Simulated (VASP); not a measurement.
# FeClO (Pmmn) in VASP: single point with PBEsol+U

Aim: the single point of FeClO with PBEsol+U.

Program: VASP 6.6.1. These are calculated values, not measurements. Logs are shortened: lines on timing, memory, paths and dates and some standing lists are left out, and cuts for length are marked.

**1. The cell of the first run**

It takes space group Pmmn (No. 59, orthorhombic). Conventional cell: a = 3.300 Å, b = 3.750 Å, c = 7.650 Å, α = 90.00°, β = 90.00°, γ = 90.00°. Within 2.5 Å of Fe (site symmetry mm2) lie 4 O at 1.88 to 2.15 Å and 2 Cl at 2.29 Å. Within 3.1 Å of Cl (site symmetry mm2) lie 2 Fe at 2.29 Å and 5 O at 2.97 to 3.02 Å. O (site symmetry mm2) has 4 Fe at 1.88 to 2.15 Å within 2.5 Å.

**2. Single point, PBEsol+U, collinear spin, ferromagnetic start**

Input file INCAR:

```
SYSTEM = FeClO
  PREC = Accurate
  ENCUT = 600
  EDIFF = 1E-6
  ISMEAR = 0
  SIGMA = 0.05
  LREAL = .False.
  LASPH = .True.
  NELM = 200
  ALGO = Normal
  ISIF = 2
  LWAVE = .False.
  LCHARG = .False.
  ISPIN = 2
  MAGMOM = 5 5 0 0 0 0
  LORBIT = 11
  LMAXMIX = 4
  LDAU = .True.
  LDAUTYPE = 2
  LDAUL = 2 -1 -1
  LDAUU = 8 0 0
  LDAUJ = 0 0 0
  LDAUPRINT = 1
  GGA = PS
  NBANDS = 34
  GGA_COMPAT = .False.
```

Input file KPOINTS:

```
regular mesh
0
Gamma
  6 5 3
  0 0 0
```

Input file POSCAR:

```
FeClO
1.0
    3.3000005800      0.0000000000      0.0000000000
    0.0000000000      3.7500006600      0.0000000000
    0.0000000000      0.0000000000      7.6500013500
Fe Cl O
2 2 2
Direct
    0.5000000000      0.0000000000      0.0970000000
    0.0000000000      0.5000000000      0.9030000000
    0.0000000000      0.0000000000      0.3050000000
    0.5000000000      0.5000000000      0.6950000000
    0.0000000000      0.0000000000      0.9170000000
    0.5000000000      0.5000000000      0.0830000000
```

Potentials or basis: VASP PAW PBE potentials, release 64 (Fe, Cl, O).

Command:

```sh
> cat potpaw_PBE.64/Fe/POTCAR potpaw_PBE.64/Cl/POTCAR potpaw_PBE.64/O/POTCAR > POTCAR
> mpirun -np 1 vasp_std > vasp.out
```

OUTCAR:

```text
SYSTEM = FeClO
   PREC = Accurate
   ENCUT = 600
   EDIFF = 1E-6
   ISMEAR = 0
   LREAL = .False.
   LASPH = .True.
   NELM = 200
   ISIF = 2
   ISPIN = 2
   LORBIT = 11
   GGA = PS

 ion  position               nearest neighbor table
   1  0.500  0.000  0.097-   6 1.88   6 1.88   5 2.15   5 2.15   3 2.29   3 2.29   2 2.91   2 2.91
                             2 2.91   2 2.91
   2  0.000  0.500  0.903-   5 1.88   5 1.88   6 2.15   6 2.15   4 2.29   4 2.29   1 2.91   1 2.91
                             1 2.91   1 2.91
   3  0.000  0.000  0.305-   1 2.29   1 2.29
   4  0.500  0.500  0.695-   2 2.29   2 2.29
   5  0.000  0.000  0.917-   2 1.88   2 1.88   1 2.15   1 2.15
   6  0.500  0.500  0.083-   1 1.88   1 1.88   2 2.15   2 2.15

  LATTYP: Found a simple orthorhombic cell.
 ALAT       =     3.3000005800
 B/A-ratio  =     1.1363636366
 C/A-ratio  =     2.3181818198

  Lattice vectors:

 A1 = (   3.3000005800,   0.0000000000,   0.0000000000)
 A2 = (   0.0000000000,   3.7500006600,   0.0000000000)
 A3 = (   0.0000000000,   0.0000000000,   7.6500013500)

Analysis of symmetry for initial positions (statically):
=====================================================================
 Subroutine PRICEL returns:
 Original cell was already a primitive cell.

 Routine SETGRP: Setting up the symmetry group for a
 simple orthorhombic supercell.

 Subroutine GETGRP returns: Found  8 space group operations
 (whereof  4 operations were pure point group operations)
 out of a pool of  8 trial point group operations.

The static configuration has the point symmetry C_2v.
 The point group associated with its full space group is D_2h.

Analysis of symmetry for dynamics (positions and initial velocities):
=====================================================================
 Subroutine PRICEL returns:
 Original cell was already a primitive cell.

 Routine SETGRP: Setting up the symmetry group for a
 simple orthorhombic supercell.

 Subroutine GETGRP returns: Found  8 space group operations
 (whereof  4 operations were pure point group operations)
 out of a pool of  8 trial point group operations.

The dynamic configuration has the point symmetry C_2v.
 The point group associated with its full space group is D_2h.

Analysis of structural, dynamic, and magnetic symmetry:
=====================================================================
 Subroutine PRICEL returns:
 Original cell was already a primitive cell.

 Routine SETGRP: Setting up the symmetry group for a
 simple orthorhombic supercell.

 Subroutine GETGRP returns: Found  8 space group operations
 (whereof  4 operations were pure point group operations)
 out of a pool of  8 trial point group operations.

The overall configuration has the point symmetry C_2v.
 The point group associated with its full space group is D_2h.

 Subroutine INISYM returns: Found  8 space group operations
 (whereof  4 operations are pure point group operations),
 and found     1 'primitive' translations

----------------------------------------------------------------------------------------

                                     Primitive cell

  volume of cell :      94.6688

  direct lattice vectors                    reciprocal lattice vectors
     3.300000580  0.000000000  0.000000000     0.303030250  0.000000000  0.000000000
     0.000000000  3.750000660  0.000000000     0.000000000  0.266666620  0.000000000
     0.000000000  0.000000000  7.650001350     0.000000000  0.000000000  0.130718931

[... 159 lines left out ...]
  o =  0.2837  v =  0.0000  0.0000  0.0000  0.0000  0.0000  0.0000  0.0000 -0.4586  0.0000 -0.8886      0.0000  0.0000  0.0000  0.0000  0.0000  0.0000  0.0000  0.0000  0.0000  0.0000
  o =  0.9874  v =  0.0000  0.0000 -0.8896  0.0000  0.4567  0.0000  0.0000  0.0000  0.0000  0.0000      0.0000  0.0000  0.0000  0.0000  0.0000  0.0000  0.0000  0.0000  0.0000  0.0000
  o =  1.0086  v =  1.0000  0.0000  0.0000  0.0000  0.0000  0.0000  0.0000  0.0000  0.0000  0.0000      0.0000  0.0000  0.0000  0.0000  0.0000  0.0000  0.0000  0.0000  0.0000  0.0000
  o =  1.0089  v =  0.0000  1.0000  0.0000  0.0000  0.0000  0.0000  0.0000  0.0000  0.0000  0.0000      0.0000  0.0000  0.0000  0.0000  0.0000  0.0000  0.0000  0.0000  0.0000  0.0000
  o =  1.0825  v =  0.0000  0.0000  0.0000 -1.0000  0.0000  0.0000  0.0000  0.0000  0.0000  0.0000      0.0000  0.0000  0.0000  0.0000  0.0000  0.0000  0.0000  0.0000  0.0000  0.0000
  o =  1.2082  v =  0.0000  0.0000 -0.4567  0.0000 -0.8896  0.0000  0.0000  0.0000  0.0000  0.0000      0.0000  0.0000  0.0000  0.0000  0.0000  0.0000  0.0000  0.0000  0.0000  0.0000

atom =   2  type =  1  l = 2

 onsite density matrix

spin component  1

  1.0086  0.0000  0.0000  0.0000  0.0000
  0.0000  1.0089  0.0000  0.0000  0.0000
  0.0000  0.0000  1.0335  0.0000  0.0897
  0.0000  0.0000  0.0000  1.0825  0.0000
  0.0000  0.0000  0.0897  0.0000  1.1621

spin component  2

  0.0697  0.0000  0.0000  0.0000  0.0000
  0.0000  0.0734  0.0000  0.0000  0.0000
  0.0000  0.0000  0.0874  0.0000  0.1013
  0.0000  0.0000  0.0000  0.2548  0.0000
  0.0000  0.0000  0.1013  0.0000  0.2314

 occupancies and eigenvectors

  o =  0.0351  v =  0.0000  0.0000  0.0000  0.0000  0.0000  0.0000  0.0000 -0.8886  0.0000  0.4586      0.0000  0.0000  0.0000  0.0000  0.0000  0.0000  0.0000  0.0000  0.0000  0.0000
  o =  0.0697  v =  0.0000  0.0000  0.0000  0.0000  0.0000  1.0000  0.0000  0.0000  0.0000  0.0000      0.0000  0.0000  0.0000  0.0000  0.0000  0.0000  0.0000  0.0000  0.0000  0.0000
  o =  0.0734  v =  0.0000  0.0000  0.0000  0.0000  0.0000  0.0000  1.0000  0.0000  0.0000  0.0000      0.0000  0.0000  0.0000  0.0000  0.0000  0.0000  0.0000  0.0000  0.0000  0.0000
  o =  0.2548  v =  0.0000  0.0000  0.0000  0.0000  0.0000  0.0000  0.0000  0.0000 -1.0000  0.0000      0.0000  0.0000  0.0000  0.0000  0.0000  0.0000  0.0000  0.0000  0.0000  0.0000
  o =  0.2837  v =  0.0000  0.0000  0.0000  0.0000  0.0000  0.0000  0.0000 -0.4586  0.0000 -0.8886      0.0000  0.0000  0.0000  0.0000  0.0000  0.0000  0.0000  0.0000  0.0000  0.0000
  o =  0.9874  v =  0.0000  0.0000  0.8896 -0.0000 -0.4567  0.0000  0.0000  0.0000  0.0000  0.0000      0.0000  0.0000  0.0000  0.0000  0.0000  0.0000  0.0000  0.0000  0.0000  0.0000
  o =  1.0086  v =  1.0000  0.0000  0.0000  0.0000  0.0000  0.0000  0.0000  0.0000  0.0000  0.0000      0.0000  0.0000  0.0000  0.0000  0.0000  0.0000  0.0000  0.0000  0.0000  0.0000
  o =  1.0089  v =  0.0000  1.0000  0.0000  0.0000  0.0000  0.0000  0.0000  0.0000  0.0000  0.0000      0.0000  0.0000  0.0000  0.0000  0.0000  0.0000  0.0000  0.0000  0.0000  0.0000
  o =  1.0825  v =  0.0000  0.0000  0.0000  1.0000  0.0000  0.0000  0.0000  0.0000  0.0000  0.0000      0.0000  0.0000  0.0000  0.0000  0.0000  0.0000  0.0000  0.0000  0.0000  0.0000
  o =  1.2082  v =  0.0000  0.0000  0.4567 -0.0000  0.8896  0.0000  0.0000  0.0000  0.0000  0.0000      0.0000  0.0000  0.0000  0.0000  0.0000  0.0000  0.0000  0.0000  0.0000  0.0000

 number of electron      42.0000011 magnetization      10.0000007

 Free energy of the ion-electron system (eV)
  ---------------------------------------------------
  ext. energy  EPLUGINS =         0.00000000
  ---------------------------------------------------
  free energy    TOTEN  =       -32.12120014 eV

  energy without entropy =      -32.12120014  energy(sigma->0) =      -32.12120014

 E-fermi :   1.6180     XC(G=0):  -9.8733

 val. band max:        1.3502017595   @ k =   0.0000   0.2000   0.3333
 cond. band min:       3.8932040058   @ k =   0.5000   0.0000   0.0000
 fundamental gap:      2.5430022463
 Fermi energy:         1.6180205897

 spin component 1

 k-point     1 :       0.0000    0.0000    0.0000
  band No.  band energies     occupation
      1     -17.3561      1.00000
      2     -16.9529      1.00000
      3     -12.7622      1.00000
      4     -12.7031      1.00000
      5      -8.4058      1.00000
      6      -8.3521      1.00000
[... 853 lines left out ...]
     32      11.8628      0.00000
     33      12.1734      0.00000
 Fermi energy:         1.6180205897

 spin component 2

 k-point     1 :       0.0000    0.0000    0.0000
  band No.  band energies     occupation
      1     -16.4973      1.00000
      2     -15.2235      1.00000
      3     -12.2840      1.00000
      4     -12.2494      1.00000
      5      -2.9169      1.00000
      6      -2.2182      1.00000
[... 853 lines left out ...]
     32      12.6586      0.00000
     33      13.9050      0.00000
 [bands above 33 left out]

------------------------ aborting loop because EDIFF is reached ----------------------------------------

  FORCE on cell =-STRESS in cart. coord.  units (eV):
  Direction    XX          YY          ZZ          XY          YZ          ZX
  --------------------------------------------------------------------------------------
  -------------------------------------------------------------------------------------
  Total        0.3563223      4.0108883      2.5315561      0.0000000      0.0000000      0.0000000
  in kB        6.0304083     67.8803820     42.8441245      0.0000000      0.0000000      0.0000000
  external PRESSURE =      38.9183049 kB  Pullay stress =       0.0000000 kB

 VOLUME and BASIS-vectors are now :
 -----------------------------------------------------------------------------
  energy-cutoff  :      600.00
  volume of cell :       94.67
      direct lattice vectors                 reciprocal lattice vectors
     3.300000580  0.000000000  0.000000000     0.303030250  0.000000000  0.000000000
     0.000000000  3.750000660  0.000000000     0.000000000  0.266666620  0.000000000
     0.000000000  0.000000000  7.650001350     0.000000000  0.000000000  0.130718931

 POSITION                                       TOTAL-FORCE (eV/Angst)
 -----------------------------------------------------------------------------------
      1.65000      0.00000      0.74205         0.000000      0.000000      0.312563
      0.00000      1.87500      6.90795         0.000000      0.000000     -0.312563
      0.00000      0.00000      2.33325         0.000000      0.000000      0.905786
      1.65000      1.87500      5.31675         0.000000      0.000000     -0.905786
      0.00000      0.00000      7.01505         0.000000      0.000000      1.637712
      1.65000      1.87500      0.63495         0.000000      0.000000     -1.637712
 -----------------------------------------------------------------------------------
    total drift:                                0.000000     -0.000000     -0.000000

  FREE ENERGIE OF THE ION-ELECTRON SYSTEM (eV)
  ---------------------------------------------------
  free  energy   TOTEN  =       -32.1212001352 eV

  energy  without entropy=      -32.1212001352  energy(sigma->0) =      -32.12120014

 total charge

# of ion       s       p       d       tot
------------------------------------------
    1        0.416   0.617   5.972   7.004
    2        0.416   0.617   5.972   7.004
    3        1.594   3.538   0.000   5.132
    4        1.594   3.538   0.000   5.132
    5        1.551   3.499   0.000   5.050
    6        1.551   3.499   0.000   5.050
--------------------------------------------------
tot          7.121  15.307  11.944  34.372

 magnetization (x)

# of ion       s       p       d       tot
------------------------------------------
    1        0.028   0.035   4.557   4.621
    2        0.028   0.035   4.557   4.621
    3        0.005   0.156   0.000   0.161
    4        0.005   0.156   0.000   0.161
    5        0.010   0.253   0.000   0.264
    6        0.010   0.253   0.000   0.264
--------------------------------------------------
tot          0.088   0.889   9.115  10.091
```

It took 6.6 min on 1 thread of Intel Xeon Platinum 8259CL at 2.50GHz (Skylake/Cascade Lake), shared host; peak memory 0.34 GiB.

Results:

```
Free energy                                           : -32.1212 eV
Pressure                                              : 3.9 GPa
Largest force                                         : 1.638 eV/Å
Band gap on the k mesh                                : 2.54 eV (least direct gap 2.57 eV)
Net moment                                            : 10.00 μB per cell
Site moments                                          : Fe +4.62; Cl +0.16; O +0.26 μB
Valence electrons inside the program's atomic spheres : Fe 7.00; Cl 5.13; O 5.05
```

Forces in eV/Å, atoms in the order of the input:
```
Fe   0.000  0.000  0.313
Fe   0.000  0.000 -0.313
Cl   0.000  0.000  0.906
Cl   0.000  0.000 -0.906
O    0.000  0.000  1.638
O    0.000  0.000 -1.638
```

Levels at points of the mesh, in eV from the valence-band top:
Spin up:
| k point | band 24 | band 25 | band 26 | band 27 | band 28 | band 29 |
| --- | --- | --- | --- | --- | --- | --- |
| (0.00, 0.00, 0.00) | -0.48 | -0.36 | -0.19 | 5.70 | 7.93 | 8.45 |
| (0.50, 0.00, 0.00) | -0.70 | -0.36 | -0.36 | 7.91 | 7.91 | 9.78 |
Spin down:
| k point | band 12 | band 13 | band 14 | band 15 | band 16 | band 17 | band 18 | band 19 | band 20 | band 21 |
| --- | --- | --- | --- | --- | --- | --- | --- | --- | --- | --- |
| (0.00, 0.00, 0.00) | -1.55 | -0.72 | -0.36 | -0.28 | -0.19 | 2.57 | 2.59 | 2.71 | 3.33 | 3.36 |
| (0.50, 0.00, 0.00) | -1.73 | -1.03 | -1.03 | -0.46 | -0.46 | 2.54 | 2.54 | 2.88 | 2.88 | 3.33 |

Eigenvalues of the final occupation matrices:
```tsv
site	spin	trace	eigenvalues
site 1 d	1	5.30	0.99 1.01 1.01 1.08 1.21
site 1 d	2	0.72	0.04 0.07 0.07 0.25 0.28
site 2 d	1	5.30	0.99 1.01 1.01 1.08 1.21
site 2 d	2	0.72	0.04 0.07 0.07 0.25 0.28
```

Caveat: the stress differs along the axes, from 1 to 7 GPa; the PAW data sets were made with another functional, which shifts forces and pressure a little; this functional lacks dispersion, which binds layers or chains, so the pressure and a relaxed spacing across them are unreliable; the run started ferromagnetic, and an antiferromagnetic order may lie lower in energy. A k mesh can miss the band edges.
